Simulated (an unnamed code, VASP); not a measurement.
# Cross-check of BaCoS2 between VASP and the unnamed code

One calculation is typed for both programs; each brings its own data sets. How far apart do they land? The structure shown comes from an earlier run, which isn't shown and may have moved the atoms alone.

Method: plane waves, with VASP 6.6.1 beside it; PBEsol, in the unnamed code.

### Step 1. The starting structure

The structure is tetragonal, space group P4/nmm (No. 129). Conventional cell: a = 4.292 Å, b = 4.292 Å, c = 8.731 Å, α = 90.00°, β = 90.00°, γ = 90.00°. Ba has 9 S at 3.06 to 3.37 Å and 1 Co at 3.37 Å nearest. Nearest to Co lie 5 S at 2.22 to 2.28 Å. Nearest to S lie 1 Co at 2.22 Å and 5 Ba at 3.06 to 3.14 Å. Nearest to S lie 4 Co at 2.28 Å and 4 Ba at 3.37 Å. Farther neighbours and most contacts between anions are not listed.

### Step 2. The unnamed code: elastic constants, PBEsol

The unnamed code runs on its default PAW (the set named soft_2) files.

Elastic constants are differences of stresses under small strains, so they test the stress and the mesh.

Contents of input.yaml:

```yaml
crystal:
  lattice:
    - [3.035237707, -3.0352384524, 0.0]
    - [3.035237707, 3.0352384524, 0.0]
    - [0.0, 0.0, 8.7314685767]
  atoms:
    - { symbol: Ba, position: [0.75, 0.25, 0.2017354233] }
    - { symbol: Ba, position: [0.25, 0.75, 0.7982645352] }
    - { symbol: Co, position: [0.75, 0.25, 0.5876077538] }
    - { symbol: Co, position: [0.25, 0.75, 0.4123923118] }
    - { symbol: S, position: [0.75, 0.25, 0.8422972183] }
    - { symbol: S, position: [0.25, 0.75, 0.1577023649] }
    - { symbol: S, position: [0.75, 0.75, 0.5000001964] }
    - { symbol: S, position: [0.25, 0.25, 0.5000001964] }
kpoints:
  mp_grid: { grid: [8, 8, 4] }
hamiltonian:
  xc: pbesol
scf:
  occupations: { method: methfessel_paxton, width: 0.25 }
output:
  forces: true
  stress: true
  eigenvalues: true
elastic:
  mode: relaxed_ion
  stencil: two_point
  amplitude: 0.01
```

Launch:

```sh
$ dft run input.yaml --threads 8 --pin off --max-ram 16384MiB --backend cpu --events-out ev --progress --plain --runs-dir out
```

Numbers of over 12 decimals in the logs are rounded to 6 here.

What it wrote:

```text
Warning: the atoms were moved onto the symmetric positions of the space group found under crystal.symmetry.tolerance 1.0e-5 (fractional; no operation is sought that the atoms, as they stand in a round, miss by more than twice it, and no atom is moved by as much as it), and the run uses the moved positions. Before a round's move an operation carried an atom to 3.64e-6 Å from where it should land, the largest such dist [...]
Engine: dft, aarch64-unknown-linux-gnu
Pseudopotentials: kind: paw
Pseudopotential: Ba, paw, valence charge 10, recommended cutoff 420 eV (normal), Ba.paw
Pseudopotential: Co, paw, valence charge 17, recommended cutoff 420 eV (normal), Co.paw
Pseudopotential: S, paw, valence charge 6, recommended cutoff 420 eV (normal), S.paw
Functional definition: PBEsol
  exchange = pbesol_x
  correlation = pbesol_c
Crystal: 8 atoms, lattice volume = 160.880 Å³
Basis set: ecut = 420 eV, 3125 PW (Γ), exchange–correlation on 60×60×120 points (8 copies of the dense FFT grid, shifted against one another)
Bands: 47, of which v1, the nominal top of the filled ones, is band 39 counted from 1 (38 counted from 0)
Symmetry: 16 space group operations
Space group: P4/nmm (ITA 129), of the structure as read, at distance tolerance 5.4e-5 Å
k-points: 45 of 256
Non-local potential: Ba, projectors of the file, l = 0: 3, l = 1: 2, l = 2: 2, l = 3: 2
Non-local potential: Co, projectors of the file, l = 0: 3, l = 1: 2, l = 2: 3, l = 3: 1
Non-local potential: S, projectors of the file, l = 0: 2, l = 1: 2, l = 2: 2
PAW form: soft (Blöchl's): semilocal exchange-correlation on the pseudo side does not see the compensation charge
PAW frozen core: Ba, regenerated for the run's functional, and the local potential with it (the file was generated under x = pbe(κ = 0.804, μ = 0.219515), c = pbe(β = 0.066725))
PAW frozen core: Co, regenerated for the run's functional, and the local potential with it (the file was generated under x = pbe(κ = 0.804, μ = 0.219515), c = pbe(β = 0.066725))
[...]
SCF iter   3: F=—  HF=-25460.719336 eV  |F-HF|=—  |Δ(HF+E_count)|=  7.28e-12  S|Δr|=    0.00e0  Δρ=3.01e-7  dr2=5.56e-11  ethr=2.14e-13 (applied; sched 1.00e-12)  ⟨swp⟩=1.6  Hψ=3612  notcnv=0
SCF iter   4: F=—  HF=-25460.719336 eV  |F-HF|=—  |Δ(HF+E_count)|=  7.28e-12  S|Δr|=    0.00e0  Δρ=1.97e-7  dr2=2.26e-11  ethr=7.13e-14 (applied; sched 1.00e-12)  ⟨swp⟩=1.1  Hψ=3547  notcnv=0
SCF iter   5: F=—  HF=-25460.719336 eV  |F-HF|=—  |Δ(HF+E_count)|=  1.46e-11  S|Δr|=    0.00e0  Δρ=9.32e-8  dr2=5.02e-12  ethr=2.90e-14 (applied; sched 1.00e-12)  ⟨swp⟩=1.6  Hψ=3685  notcnv=0
SCF iter   6: F=—  HF=-25460.719336 eV  |F-HF|=—  |Δ(HF+E_count)|=  1.09e-11  S|Δr|=    0.00e0  Δρ=7.94e-8  dr2=3.65e-12  ethr=6.44e-15 (applied; sched 1.00e-12)  ⟨swp⟩=1.9  Hψ=3876  notcnv=0
SCF iter   7: F=—  HF=-25460.719336 eV  |F-HF|=—  |Δ(HF+E_count)|=  3.64e-12  S|Δr|=    0.00e0  Δρ=5.75e-8  dr2=1.91e-12  ethr=4.68e-15 (applied; sched 1.00e-12)  ⟨swp⟩=1.4  Hψ=3607  notcnv=0
SCF iter   8: F=—  HF=-25460.719336 eV  |F-HF|=—  |Δ(HF+E_count)|=  7.28e-12  S|Δr|=    0.00e0  Δρ=4.51e-8  dr2=1.18e-12  ethr=2.45e-15 (applied; sched 1.00e-12)  ⟨swp⟩=1.4  Hψ=3588  notcnv=0
SCF iter   9: F=—  HF=-25460.719336 eV  |F-HF|=—  |Δ(HF+E_count)|=  7.28e-12  S|Δr|=    0.00e0  Δρ=4.29e-8  dr2=1.07e-12  ethr=1.51e-15 (applied; sched 1.00e-12)  ⟨swp⟩=1.3  Hψ=3566  notcnv=0
SCF iter  10: F=-25460.719336 eV  HF=-25460.719336 eV  |F-HF|=0.00e0  |Δ(HF+E_count)|=  7.28e-12  S|Δr|=    0.00e0  Δρ=8.71e-10  dr2=2.60e-15  ethr=1.00e-12  ⟨swp⟩=4.3  Hψ=15354  notcnv=0
SCF 52 converged in 10 iterations: F = -25460.719336 eV  dr2 = 2.60e-15
SCF converged after 10 iterations
Stability not checked: this state was not tested for a lower state beside it, because cold or Methfessel-Paxton smearing, or corrected tetrahedra, fill the levels in a way that the test cannot read (fill_not_monotonic; see scf.lower_state_search)
Free energy (F): -25460.720485 eV
Harris-Foulkes:  -25460.720485 eV  (|F-HF|=7.28e-12)
Internal energy: -25460.725715 eV  (E = F + TS)
E sigma→0 (E₀):  -25460.721792 eV
Entropy (-TS):   0.005230 eV (0.654 meV/atom)
Fermi energy:    10.296285 eV
--- Per-component energies (eV) ---
  E_band       = -722.872215
  E_kinetic    = 1683.664554
  E_local      = -11867.394206  (includes V_loc(G=0)·N_el)
  E_nonlocal   = 1151.764516
  E_hartree    = 5211.556992
  E_xc         = -1038.992004
  E_vxc        = -1036.917214  (∫ρ·V_xc dr)
  E_paw        = -15588.120048  (= ΣΔE_a)
  E_vpaw       = -1077.103987  (= ΣTr[D̂ρ^β])
  E_aug_tail   = 0.000141  (compensation charges beyond the density's cutoff)
  E_ewald      = -5014.133163
  E_core_change = 0.927502  (= ΣΔE_core)
  E_smearing   = 0.005230  (= −TS)
  E_closure    = 0.000000  (closes the sum)
  Σ components = -25460.720485   (vs F -25460.720485, Δ=0.00e0)
--- Forces (eV/Å), atoms counted from 1 ---
  atom   1  Ba     0.00000000     0.00000000    -0.00000947
  atom   2  Ba    -0.00000000     0.00000000     0.00000947
  atom   3  Co    -0.00000000    -0.00000000     0.00000986
  atom   4  Co     0.00000000    -0.00000000    -0.00000986
  atom   5  S     -0.00000000    -0.00000000     0.00002201
  atom   6  S      0.00000000    -0.00000000    -0.00002201
  atom   7  S      0.00000000     0.00000000     0.00000000
  atom   8  S     -0.00000000     0.00000000    -0.00000000
  max |Σ_I F_I| component: 2.17e-18 eV/Å
--- Stress (GPa, compression-positive) ---
       -0.008200      -0.000000      -0.000000
       -0.000000      -0.008200      -0.000000
       -0.000000      -0.000000       0.017945
  P = ⅓ Tr σ = 0.0005 GPa (0.005 kbar)
--- Band table (eV; the first three rows and the last of 45) ---
  k-point 0: bands = [... 35 lower, 10.0342, 10.0342, 10.1826, 10.5719, 10.8548, 10.8548, 11.4989, 11.5350, ... 4 higher]
  k-point 1: bands = [... 35 lower, 10.1675, 10.1675, 10.1832, 10.5404, 10.7715, 10.7715, 11.3480, 11.7070, ... 4 higher]
  k-point 2: bands = [... 35 lower, 10.1839, 10.3665, 10.3665, 10.5140, 10.6176, 10.6176, 11.0898, 12.1564, ... 4 higher]
  k-point 44: bands = [... 35 lower, 9.4396, 9.8272, 9.8272, 10.0299, 10.0299, 12.7241, 12.7241, 14.0157, ... 4 higher]
--- Elastic constants: 4 strain directions × 2 members + reference (group order 16) ---
  dense FFT box of the reference and of every strained cell: 30×30×60
  strains applied: 11, 33, 23, 12; error gains: componentwise 1.00 (the most a stress slope's error grows in a printed constant), spectral 1.41 (1 for all six strains in a standard setting)
  reference relaxed by the batch: 5 steps; max|allowed force component| 3.87e-3 eV/Å at the deck's positions, 2.20e-5 at the last accepted step, 2.20e-5 by the solve of record
  largest displacement 5.9e-4 Å; the constants are those of the deck's cell at these positions:
  atoms:
    - { symbol: Ba, position: [0.75, 0.250000, 0.201803] }
    - { symbol: Ba, position: [0.250000, 0.75, 0.798197] }
    - { symbol: Co, position: [0.75, 0.250000, 0.587596] }
    - { symbol: Co, position: [0.250000, 0.75, 0.412404] }
    - { symbol: S, position: [0.75, 0.250000, 0.842332] }
    - { symbol: S, position: [0.250000, 0.75, 0.157668] }
    - { symbol: S, position: [0.75, 0.75, 0.500000] }
    - { symbol: S, position: [0.25, 0.25, 0.500000] }
  C = ∂σ_k/∂η_j (tension-positive GPa; Voigt order 11 22 33 23 13 12):
       184.205     36.629     24.040      0.000     -0.000     -0.000
        36.629    184.205     24.040     -0.000      0.000     -0.000
        24.044     24.044    129.281      0.000     -0.000      0.000
        -0.000      0.000      0.000     23.317     -0.000     -0.000
         0.000     -0.000     -0.000     -0.000     23.317      0.000
         0.000     -0.000     -0.000      0.000      0.000     22.936
  reference stress σ⁰ (GPa):      0.008      0.008     -0.018      0.000      0.000      0.000
  C* (energy form; C + prestress term) asymmetry max|C*_kj − C*_jk| = 2.304e-2 GPa — a small one proves nothing (zero by symmetry where the batch's group is 432, −43m or m−3m); a large one is finite-difference/SCF noise where every solve meets its electron count
  moduli (Voigt/Reuss/Hill, GPa): K = 74.12/71.48/72.80   G = 41.45/31.41/36.43   E = 93.67   ν = 0.286
  mechanically stable: yes (min eigenvalue of sym C = 22.94 GPa)
  strain η (Voigt 11):  stress-route row diagonal C_11 = 184.21 GPa, energy-path curvature d²(F+E_count+ΔE)/dδ²/Ω₀ = 184.14 GPa
         δ    σ_11 (GPa)             F (eV)   n_scf  n_hpsi   n_pw
    -1.000e-2      -1.9103      -25460.7110753      10   57844   3130   relax 4 steps, max|allowed force component| 1.67e-6 eV/Å
     1.000e-2       1.7738      -25460.7114108      10   58837   3210   relax 4 steps, max|allowed force component| 3.63e-6 eV/Å
  strain η (Voigt 33):  stress-route row diagonal C_33 = 129.28 GPa, energy-path curvature d²(F+E_count+ΔE)/dδ²/Ω₀ = 129.30 GPa
         δ    σ_33 (GPa)             F (eV)   n_scf  n_hpsi   n_pw
    -1.000e-2      -1.4020      -25460.7135258      10   41012   3148   relax 5 steps, max|allowed force component| 1.68e-6 eV/Å
     1.000e-2       1.1836      -25460.7144833      10   41036   3208   relax 5 steps, max|allowed force component| 1.09e-5 eV/Å
  strain η (Voigt 23):  stress-route row diagonal C_44 = 23.32 GPa, energy-path curvature d²(F+E_count+ΔE)/dδ²/Ω₀ = 23.32 GPa
         δ    σ_23 (GPa)             F (eV)   n_scf  n_hpsi   n_pw
    -1.000e-2      -0.2332      -25460.7193242      10   70031   3162   relax 6 steps, max|allowed force component| 6.92e-6 eV/Å
     1.000e-2       0.2332      -25460.7193242      10   71610   3162   relax 5 steps, max|allowed force component| 7.99e-7 eV/Å
  strain η (Voigt 12):  stress-route row diagonal C_66 = 22.94 GPa, energy-path curvature d²(F+E_count+ΔE)/dδ²/Ω₀ = 23.02 GPa
         δ    σ_12 (GPa)             F (eV)   n_scf  n_hpsi   n_pw
    -1.000e-2      -0.2294      -25460.7193362      10   67162   3182   relax 4 steps, max|allowed force component| 1.17e-5 eV/Å
     1.000e-2       0.2294      -25460.7193362      10   68008   3182   relax 5 steps, max|allowed force component| 1.89e-5 eV/Å
```

Elapsed: 3.9 min, on 8 threads of Arm Neoverse V2, shared host; peak memory 1.1 GiB.

(Continued in part 2 of 2.)

[Lines on the potential files, build, host, timing and source positions are cut from VASP's logs without a mark.]

[Logs are printed without paths, hosts, clocks, repeated set-up lines and the standing remarks that a program may print on its own settings, such as how far it seeks lower states.]

[Hosts, paths, dates, database ids (printed as entryN), source tags and the programs' standing remarks are cut or masked in the printed files.]

[VASP runs that did not converge can be left out without a line of their own.]
